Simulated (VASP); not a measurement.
# GdPd3 with r2SCAN + rVV10 + U: from relaxation to properties

Aim: relax GdPd3 with r2SCAN + rVV10 + U, compute its properties on that cell and hold them against experiment. The steps: magnetic order: ferromagnetic, magnetic order: antiferromagnetic, q = (0, 0, 1/2), magnetic order: antiferromagnetic, q = (1/2, 1/2, 1/2), magnetic order: antiferromagnetic, q = (1/2, 1/2, 0), the orders side by side, relaxing cell and atoms (r2SCAN + rVV10 + U), second relaxation, single point with fields (r2SCAN + rVV10 + U), band structure (r2SCAN + rVV10 + U), density of states (r2SCAN + rVV10 + U), zone-centre phonons (r2SCAN + rVV10 + U), volume scan with r2SCAN + rVV10 + U and fit for r2SCAN + rVV10 + U. The start is a cell from a database of measured crystal structures.

Calculated with VASP 6.6.1; r2SCAN with rVV10, DFT+U (Gd f 5 eV), spin-polarised from a ferromagnetic start (one magnetic atom a cell); plane waves and PAW (Gd, Pd), in the first sound run; inputs show where later runs differ.

Experimental background.

“Oscillating magnetoresistance due to fragile spin structure in metallic GdPd3” (2016, arxiv:1611.01672) reports for GdPd3, cubic AuCu3 type, by powder X-ray diffraction, Rietveld refinement (arc-melted polycrystal, vacuum annealed at 1000 C, 300 K): lattice constant a (cubic lattice parameter a) 4.0919 ± 0.0004 Å.

The database entry behind the starting cell differs from later determinations by our own check (about 0.3 % short), so it need not match the best structure at ambient conditions.

## (1) The structure

The structure is cubic, space group Pm-3m (No. 221). The conventional cell has a = 4.080 Å, b = 4.080 Å, c = 4.080 Å, α = 90.00°, β = 90.00°, γ = 90.00°. Gd has 12 Pd at 2.88 Å nearest. Pd has 4 Gd at 2.88 Å and 8 Pd at 2.88 Å nearest. Farther neighbours are not listed.

Coordinates:

```
Gd Pd
1.0
     4.08000    0.00000    0.00000
     0.00000    4.08000    0.00000
     0.00000    0.00000    4.08000
Gd Pd
1 3
Direct
  0.00000 0.00000 0.00000
  0.00000 0.50000 0.50000
  0.50000 0.00000 0.50000
  0.50000 0.50000 0.00000
```

## (2) Magnetic order: ferromagnetic

The properties of a magnet depend on its order, so a few collinear patterns are compared first on the cell as listed, beginning with all moments parallel. r2SCAN adds the kinetic-energy density, costs more than a GGA and is run with LASPH. LUSE_VDW switches on a nonlocal correlation term for dispersion. A Hubbard U penalises fractional filling of the localised shell, which semilocal functionals favour.

The input, INCAR:

```
SYSTEM = GdPd3
PREC = Accurate
ENCUT = 450
EDIFF = 1E-06
NELM = 150
ISMEAR = 1
SIGMA = 0.2
LREAL = .FALSE.
ALGO = Normal
METAGGA = R2SCAN
LUSE_VDW = .TRUE.
IVDW_NL = 2
BPARAM = 11.95
CPARAM = 0.0093
LASPH = .TRUE.
NBANDS = 37
ISPIN = 2
MAGMOM = 7 0 0 0
LDAU = .TRUE.
LDAUTYPE = 2
LDAUL = 3 -1
LDAUU = 5 0
LDAUJ = 0 0
LDAUPRINT = 1
LMAXMIX = 6
AMIX = 0.2
BMIX = 1E-04
AMIX_MAG = 0.8
BMIX_MAG = 1E-04
LORBIT = 11
LWAVE = .FALSE.
LCHARG = .FALSE.
KPAR = 8
ISIF = 2
```

The input, POSCAR:

```
GdPd3
1.0
    4.0800000000      0.0000000000      0.0000000000
    0.0000000000      4.0800000000      0.0000000000
    0.0000000000      0.0000000000      4.0800000000
Gd Pd
1 3
Direct
    0.0000000000      0.0000000000      0.0000000000
    0.0000000000      0.5000000000      0.5000000000
    0.5000000000      0.0000000000      0.5000000000
    0.5000000000      0.5000000000      0.0000000000
```

The input, KPOINTS:

```
Automatic mesh
0
Gamma
6 6 6
0 0 0
```

Potentials, in the order of the species: Gd and Pd (PBE family, release 64).

Command:

```
> mpirun -np 8 vasp_std
```

Output:

```text
[banner, memory and clock lines left out]
running    8 mpi-ranks, on    1 nodes
 distrk:  each k-point on    1 cores,    8 groups
 distr:  one band on    1 cores,    1 groups

 POSCAR found type information on POSCAR GdPd
 POSCAR found :  2 types and       4 ions
|                                                                             |
|           W    W    AA    RRRRR   N    N  II  N    N   GGGG   !!!           |
|           W    W   A  A   R    R  NN   N  II  NN   N  G    G  !!!           |
|           W    W  A    A  R    R  N N  N  II  N N  N  G       !!!           |
|           W WW W  AAAAAA  RRRRR   N  N N  II  N  N N  G  GGG   !            |
|           WW  WW  A    A  R   R   N   NN  II  N   NN  G    G                |
|           W    W  A    A  R    R  N    N  II  N    N   GGGG   !!!           |
|                                                                             |
|     For optimal performance we recommend to set                             |
|       NCORE = 2 up to number-of-cores-per-socket                            |
|     NCORE specifies how many cores store one orbital (NPAR=cpu/NCORE).      |
|     This setting can greatly improve the performance of VASP for DFT.       |
|     The default, NCORE=1 might be grossly inefficient on modern             |
|     multi-core architectures or massively parallel machines. Do your        |
|     Unfortunately you need to use the default for GW and RPA                |
|     calculations (for HF NCORE is supported but not extensively tested      |
|     yet).                                                                   |
|                                                                             |

|                                                                             |
|               ----> ADVICE to this user running VASP <----                  |
|                                                                             |
|     You have switched on vdW-DFT.                                           |
|     This routine was written and supplied by Jiri Klimes. We recommend      |
|     that you carefully read and cite the following publications:            |
|       J. Klimes, D.R. Bowler, A. Michelides                                 |
|          J. Phys.: Cond Matt. 22 022201 (2010)                              |
|       J. Klimes, D.R. Bowler, A. Michelides                                 |
|          Phys. Rev. B. 83, 195131 (2011)                                    |
|     and references therein.                                                 |
|                                                                             |

|                                                                             |
|               ----> ADVICE to this user running VASP <----                  |
|                                                                             |
|     You enforced a specific xc type in the INCAR file but a different       |
|     [... a line on the potential file left out ...]
|     I HOPE YOU KNOW WHAT YOU ARE DOING!                                     |
|                                                                             |

 LDA part: xc-table for (None), standard interpolation
 POSCAR, INCAR and KPOINTS ok, starting setup
 FFT: planning ... GRIDC
 FFT: planning ... GRID_SOFT
 FFT: planning ... GRID
 WAVECAR not read
 entering main loop
       N       E                     dE             d eps       ncg     rms          rms(c)
Total rVV10 correction in eV:      1.3272799    60.8035692
Total rVV10 correction in eV:      1.3272799    60.8035692
Total rVV10 correction in eV:      1.3272799    60.8035692
Total rVV10 correction in eV:      1.3272799    60.8035692
Total rVV10 correction in eV:      1.3272799    60.8035692
Total rVV10 correction in eV:      1.3272799    60.8035692
Total rVV10 correction in eV:      1.3272799    60.8035692
Total rVV10 correction in eV:      1.3272799    60.8035692
DAV:   1     0.228547235832E+03    0.22855E+03   -0.18473E+04  4484   0.561E+03
DAV:   2    -0.864572331794E+02   -0.31500E+03   -0.27071E+03  4699   0.646E+02
DAV:   3    -0.118687676439E+03   -0.32230E+02   -0.31290E+02  4648   0.133E+02
DAV:   4    -0.121923268136E+03   -0.32356E+01   -0.32089E+01  5786   0.280E+01
DAV:   5    -0.122106815879E+03   -0.18355E+00   -0.18342E+00  5046   0.815E+00    0.814E+01
Total rVV10 correction in eV:      1.2858188    60.8035706
Total rVV10 correction in eV:      1.2858188    60.8035706
Total rVV10 correction in eV:      1.2858188    60.8035706
Total rVV10 correction in eV:      1.2858188    60.8035706
Total rVV10 correction in eV:      1.2858188    60.8035706
Total rVV10 correction in eV:      1.2858188    60.8035706
Total rVV10 correction in eV:      1.2858188    60.8035706
Total rVV10 correction in eV:      1.2858188    60.8035706
DAV:   6    -0.111199630691E+03    0.10907E+02   -0.22138E+01  4285   0.175E+02    0.411E+01
Total rVV10 correction in eV:      1.2877310    60.8035707
Total rVV10 correction in eV:      1.2877310    60.8035707
Total rVV10 correction in eV:      1.2877310    60.8035707
Total rVV10 correction in eV:      1.2877310    60.8035707
Total rVV10 correction in eV:      1.2877310    60.8035707
Total rVV10 correction in eV:      1.2877310    60.8035707
Total rVV10 correction in eV:      1.2877310    60.8035707
Total rVV10 correction in eV:      1.2877310    60.8035707
DAV:   7    -0.111696577709E+03   -0.49695E+00   -0.23956E+00  5221   0.507E+01    0.365E+01
Total rVV10 correction in eV:      1.2850293    60.8059623
Total rVV10 correction in eV:      1.2850293    60.8059623
Total rVV10 correction in eV:      1.2850293    60.8059623
Total rVV10 correction in eV:      1.2850293    60.8059623
Total rVV10 correction in eV:      1.2850293    60.8059623
Total rVV10 correction in eV:      1.2850293    60.8059623
Total rVV10 correction in eV:      1.2850293    60.8059623
Total rVV10 correction in eV:      1.2850293    60.8059623
DAV:   8    -0.111699800568E+03   -0.32229E-02   -0.90808E-01  4600   0.209E+01    0.354E+01
Total rVV10 correction in eV:      1.2735330    60.8037975
Total rVV10 correction in eV:      1.2735330    60.8037975
Total rVV10 correction in eV:      1.2735330    60.8037975
Total rVV10 correction in eV:      1.2735330    60.8037975
Total rVV10 correction in eV:      1.2735330    60.8037975
Total rVV10 correction in eV:      1.2735330    60.8037975
Total rVV10 correction in eV:      1.2735330    60.8037975
Total rVV10 correction in eV:      1.2735330    60.8037975
DAV:   9    -0.111669908177E+03    0.29892E-01   -0.36590E-01  4727   0.100E+01    0.176E+01
Total rVV10 correction in eV:      1.2740733    60.8035706
Total rVV10 correction in eV:      1.2740733    60.8035706
Total rVV10 correction in eV:      1.2740733    60.8035706
Total rVV10 correction in eV:      1.2740733    60.8035706
Total rVV10 correction in eV:      1.2740733    60.8035706
Total rVV10 correction in eV:      1.2740733    60.8035706
Total rVV10 correction in eV:      1.2740733    60.8035706
Total rVV10 correction in eV:      1.2740733    60.8035706
DAV:  10    -0.111720368553E+03   -0.50460E-01   -0.58266E-02  4656   0.424E+00    0.113E+01
Total rVV10 correction in eV:      1.2727702    60.8035706
Total rVV10 correction in eV:      1.2727702    60.8035706
Total rVV10 correction in eV:      1.2727702    60.8035706
Total rVV10 correction in eV:      1.2727702    60.8035706
Total rVV10 correction in eV:      1.2727702    60.8035706
Total rVV10 correction in eV:      1.2727702    60.8035706
Total rVV10 correction in eV:      1.2727702    60.8035706
Total rVV10 correction in eV:      1.2727702    60.8035706
DAV:  11    -0.111725910179E+03   -0.55416E-02   -0.16617E-02  5488   0.180E+00    0.101E+01
Total rVV10 correction in eV:      1.2739661    60.8035706
Total rVV10 correction in eV:      1.2739661    60.8035706
Total rVV10 correction in eV:      1.2739661    60.8035706
Total rVV10 correction in eV:      1.2739661    60.8035706
Total rVV10 correction in eV:      1.2739661    60.8035706
Total rVV10 correction in eV:      1.2739661    60.8035706
Total rVV10 correction in eV:      1.2739661    60.8035706
Total rVV10 correction in eV:      1.2739661    60.8035706
DAV:  12    -0.111727204981E+03   -0.12948E-02   -0.76409E-03  4649   0.845E-01    0.268E+00
Total rVV10 correction in eV:      1.2736093    60.8035706
Total rVV10 correction in eV:      1.2736093    60.8035706
Total rVV10 correction in eV:      1.2736093    60.8035706
Total rVV10 correction in eV:      1.2736093    60.8035706
Total rVV10 correction in eV:      1.2736093    60.8035706
Total rVV10 correction in eV:      1.2736093    60.8035706
Total rVV10 correction in eV:      1.2736093    60.8035706
Total rVV10 correction in eV:      1.2736093    60.8035706
DAV:  13    -0.111726877618E+03    0.32736E-03   -0.29999E-03  4764   0.496E-01    0.211E+00
Total rVV10 correction in eV:      1.2742974    60.8035706
Total rVV10 correction in eV:      1.2742974    60.8035706
Total rVV10 correction in eV:      1.2742974    60.8035706
Total rVV10 correction in eV:      1.2742974    60.8035706
Total rVV10 correction in eV:      1.2742974    60.8035706
Total rVV10 correction in eV:      1.2742974    60.8035706
Total rVV10 correction in eV:      1.2742974    60.8035706
Total rVV10 correction in eV:      1.2742974    60.8035706
DAV:  14    -0.111726766492E+03    0.11113E-03   -0.77761E-04  4502   0.297E-01    0.460E-01
Total rVV10 correction in eV:      1.2743967    60.8035706
Total rVV10 correction in eV:      1.2743967    60.8035706
Total rVV10 correction in eV:      1.2743967    60.8035706
Total rVV10 correction in eV:      1.2743967    60.8035706
Total rVV10 correction in eV:      1.2743967    60.8035706
Total rVV10 correction in eV:      1.2743967    60.8035706
Total rVV10 correction in eV:      1.2743967    60.8035706
Total rVV10 correction in eV:      1.2743967    60.8035706
DAV:  15    -0.111726784709E+03   -0.18217E-04   -0.99786E-05  4643   0.458E-02    0.169E-01
Total rVV10 correction in eV:      1.2744609    60.8035706
Total rVV10 correction in eV:      1.2744609    60.8035706
Total rVV10 correction in eV:      1.2744609    60.8035706
Total rVV10 correction in eV:      1.2744609    60.8035706
Total rVV10 correction in eV:      1.2744609    60.8035706
Total rVV10 correction in eV:      1.2744609    60.8035706
Total rVV10 correction in eV:      1.2744609    60.8035706
Total rVV10 correction in eV:      1.2744609    60.8035706
DAV:  16    -0.111726786258E+03   -0.15493E-05   -0.18525E-05  4595   0.442E-02    0.153E-01
Total rVV10 correction in eV:      1.2744894    60.8035706
Total rVV10 correction in eV:      1.2744894    60.8035706
Total rVV10 correction in eV:      1.2744894    60.8035706
Total rVV10 correction in eV:      1.2744894    60.8035706
Total rVV10 correction in eV:      1.2744894    60.8035706
Total rVV10 correction in eV:      1.2744894    60.8035706
Total rVV10 correction in eV:      1.2744894    60.8035706
Total rVV10 correction in eV:      1.2744894    60.8035706
DAV:  17    -0.111726783515E+03    0.27439E-05   -0.71455E-06  4343   0.534E-02    0.121E-01
Total rVV10 correction in eV:      1.2744679    60.8035706
Total rVV10 correction in eV:      1.2744679    60.8035706
Total rVV10 correction in eV:      1.2744679    60.8035706
Total rVV10 correction in eV:      1.2744679    60.8035706
Total rVV10 correction in eV:      1.2744679    60.8035706
Total rVV10 correction in eV:      1.2744679    60.8035706
Total rVV10 correction in eV:      1.2744679    60.8035706
Total rVV10 correction in eV:      1.2744679    60.8035706
DAV:  18    -0.111726781951E+03    0.15631E-05   -0.49131E-06  3658   0.193E-02    0.323E-02
Total rVV10 correction in eV:      1.2744572    60.8035706
Total rVV10 correction in eV:      1.2744572    60.8035706
Total rVV10 correction in eV:      1.2744572    60.8035706
Total rVV10 correction in eV:      1.2744572    60.8035706
Total rVV10 correction in eV:      1.2744572    60.8035706
Total rVV10 correction in eV:      1.2744572    60.8035706
Total rVV10 correction in eV:      1.2744572    60.8035706
Total rVV10 correction in eV:      1.2744572    60.8035706
DAV:  19    -0.111726780730E+03    0.12215E-05   -0.94621E-07  2266   0.230E-02    0.924E-03
Total rVV10 correction in eV:      1.2744540    60.8035706
Total rVV10 correction in eV:      1.2744540    60.8035706
Total rVV10 correction in eV:      1.2744540    60.8035706
Total rVV10 correction in eV:      1.2744540    60.8035706
Total rVV10 correction in eV:      1.2744540    60.8035706
Total rVV10 correction in eV:      1.2744540    60.8035706
Total rVV10 correction in eV:      1.2744540    60.8035706
Total rVV10 correction in eV:      1.2744540    60.8035706
DAV:  20    -0.111726780584E+03    0.14544E-06   -0.60567E-07  1886   0.977E-03
Total rVV10 correction in eV:      1.2744694    60.8035706
Total rVV10 correction in eV:      1.2744694    60.8035706
Total rVV10 correction in eV:      1.2744694    60.8035706
Total rVV10 correction in eV:      1.2744694    60.8035706
Total rVV10 correction in eV:      1.2744694    60.8035706
Total rVV10 correction in eV:      1.2744694    60.8035706
Total rVV10 correction in eV:      1.2744694    60.8035706
Total rVV10 correction in eV:      1.2744694    60.8035706
Total rVV10 correction in eV:      1.2744561    60.8035706
Total rVV10 correction in eV:      1.2744561    60.8035706
Total rVV10 correction in eV:      1.2744561    60.8035706
Total rVV10 correction in eV:      1.2744561    60.8035706
Total rVV10 correction in eV:      1.2744561    60.8035706
Total rVV10 correction in eV:      1.2744561    60.8035706
Total rVV10 correction in eV:      1.2744561    60.8035706
Total rVV10 correction in eV:      1.2744561    60.8035706
   1 F= -.11172678E+03 E0= -.11172638E+03  d E =-.121475E-02  mag=     7.3333
```

The job ended after 52 s (8 MPI ranks of Intel Xeon 6975P-C (Granite Rapids), shared host; peak memory 2.7 GiB; 6.8 min of CPU time).

The logs omit lines about the potential files and the build; timing stands in the text.

(Continued in part 2 of 23.)

[Lines on the potential files, build, host, timing and source positions are cut from VASP's logs without a mark.]

[Logs are printed without paths, hosts, clocks, repeated set-up lines and the standing remarks that a program may print on its own settings, such as how far it seeks lower states.]

[Hosts, paths, dates, database ids (printed as entryN), source tags and the programs' standing remarks are cut or masked in the printed files.]

[A measured line is paired with the nearest computed mode of its activity, which favours agreement.]

[In band tables of VASP the shares of atoms and orbitals are scaled to a sum of 1 inside the atoms' spheres.]
